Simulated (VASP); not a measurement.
# Settings for Ge₂Sb₂Te₅: relaxation of the atoms

Ge₂Sb₂Te₅, P1 (no. 1), 9 atoms in the cell. PBE, relaxation of the atoms; PAW potentials Te, Sb, Ge_d (PBE set). VASP 6.6.1.

Wanted: energy within 1 meV/atom; two shortest distances of each atom within 0.01 Å.

POSCAR:
```
Ge2Sb2Te5
1.0
    4.2940644248      0.0000000000      0.0000000000
   -2.1470322124      3.7187688774      0.0000000000
    0.0000000000      0.0000000000     17.1013460000
Te Sb Ge
5 2 2
Direct
    0.6876420000      0.3458230000      0.4204410000
    0.3284870000      0.6807160000      0.5811270000
    0.3378290000      0.6746750000      0.2022300000
    0.6794230000      0.3310450000      0.7998840000
   -0.0056540000     -0.0058530000     -0.0027430000
    0.0177780000     -0.0020780000      0.3180940000
   -0.0072650000     -0.0076090000      0.6791760000
    0.6820200000      0.3546250000      0.1061840000
    0.2797400000      0.6286560000      0.8956080000
```

The series start from Force threshold EDIFFG (eV/Å): -0.02; Electronic threshold EDIFF (eV): 1e-6; Relaxation method: conjugate gradient, POTIM 0.5; Mixing and least electronic steps: default. Each series keeps the choices made before it, and each single choice may use up half of a tolerance.

## Force threshold EDIFFG (eV/Å)

| Force threshold EDIFFG (eV/Å) | Energy less reference (meV/atom) | Two shortest distances of each atom, largest deviation (Å) | Time (s) |
|---|---|---|---|
| -0.1 | 0.6 | 0.031 | 49 |
| -0.05 | 0.3 | 0.022 | 67 |
| -0.03 | 0.1 | 0.012 | 81 |
| -0.02 | 0.1 | 0.012 | 89 |
| -0.01 | 0.0 | 0.009 | 101 |
| -0.005 | 0.0 | 0.002 | 132 |
| -0.002 (reference) | 0.0 | 0.000 | 152 |

Chosen: -0.005, the loosest value from which every tighter one stays within half of the tolerance.

## Electronic threshold EDIFF (eV)

| Electronic threshold EDIFF (eV) | Energy less reference (meV/atom) | Two shortest distances of each atom, largest deviation (Å) | Time (s) |
|---|---|---|---|
| 0.001 | 0.0 | 0.006 | 280 |
| 0.0001 | 0.0 | 0.005 | 172 |
| 1e-5 | 0.0 | 0.005 | 164 |
| 1e-6 | 0.0 | 0.001 | 132 |
| 1e-7 (reference) | 0.0 | 0.000 | 172 |

Chosen: 1e-5.

Taking the looser value saves no time here.

## Relaxation method

| Relaxation method | Energy less reference (meV/atom) | Two shortest distances of each atom, largest deviation (Å) | Time (s) |
|---|---|---|---|
| conjugate gradient, POTIM 0.5 | 0.0 | 0.000 | 164 |
| conjugate gradient, POTIM 0.2 | 0.0 | 0.002 | 178 |
| conjugate gradient, POTIM 1.0 | 0.0 | 0.001 | 112 |
| quasi-Newton, POTIM 0.5 | 0.0 | 0.003 | 126 |
| quasi-Newton, POTIM 0.3, 10 steps kept | 0.0 | 0.004 | 129 |
| quasi-Newton, POTIM 0.5, at least 5 electronic steps | 0.0 | 0.002 | 121 |
| damped dynamics, POTIM 0.2, SMASS 0.4 | 0.0 | 0.003 | 189 |
| damped dynamics, POTIM 0.4, SMASS 0.8 | 0.0 | 0.002 | 194 |
| velocity quench, POTIM 0.1 | 0.0 | 0.003 | 123 |

Chosen: conjugate gradient, POTIM 1.0, the fastest of those that stay within half of the tolerance.

## Mixing and least electronic steps

| Mixing and least electronic steps | Energy less reference (meV/atom) | Two shortest distances of each atom, largest deviation (Å) | Time (s) |
|---|---|---|---|
| default | 0.0 | 0.000 | 112 |
| MAXMIX 40 | 0.0 | 0.002 | 126 |
| NELMIN 4 | 0.0 | 0.001 | 109 |
| NELMIN 4, MAXMIX 40 | 0.0 | 0.002 | 127 |
| ALGO Fast | 0.0 | 0.002 | 175 |

Chosen: default; no other choice that stays within half of the tolerance saves 30 % of the time.

## All choices together

| Input | Energy less reference (meV/atom) | Two shortest distances of each atom, largest deviation (Å) | Time (s) |
|---|---|---|---|
| program defaults (naive) | 0.1 | 0.013 | 53 |
| chosen settings | 0.0 | 0.005 | 112 |
| reference settings throughout | 0.0 | 0.000 | 214 |

The tolerance is met.

## The input

INCAR:
```
SYSTEM = Ge2Sb2Te5
ALGO = Normal
EDIFF = 1E-5
EDIFFG = -0.005
ENCUT = 400
IBRION = 2
ISIF = 2
ISMEAR = 0
KPAR = 8
LASPH = .True.
LCHARG = .False.
LREAL = .False.
LWAVE = .False.
NELM = 100
NSW = 150
POTIM = 1.0
PREC = Normal
SIGMA = 0.05
```

KPOINTS:
```
k-points
0
Gamma
  5 5 1
```

Commands:
```
cat potpaw_PBE.64/Te/POTCAR potpaw_PBE.64/Sb/POTCAR potpaw_PBE.64/Ge_d/POTCAR > POTCAR
mpirun -np 8 vasp_std > vasp.out
```

Limits: the start was distorted on purpose (atoms moved at random), so the space group given is the start's and not the crystal's.

The chosen input took VASP 6.6.1 112 s on 8 cores (Intel Xeon 6975P-C (Granite Rapids)), a shared host.

## An input that fails: ionic step far too long, with further changes

VASP's message: internal error in: us.F  at line: 1398 internal ERROR SETYLM_AUG: -32 12 496 16 -33 11 11 If you are not a developer, you should not encounter this problem. Please submit a bug report.

Changes against the starting input:
```
- NELM = 100
- IBRION = 2
- NSW = 150
- POTIM = 0.5
+ NELM = 60
+ IBRION = 3
+ NSW = 30
+ POTIM = 5.0
+ SMASS = 0.4
```
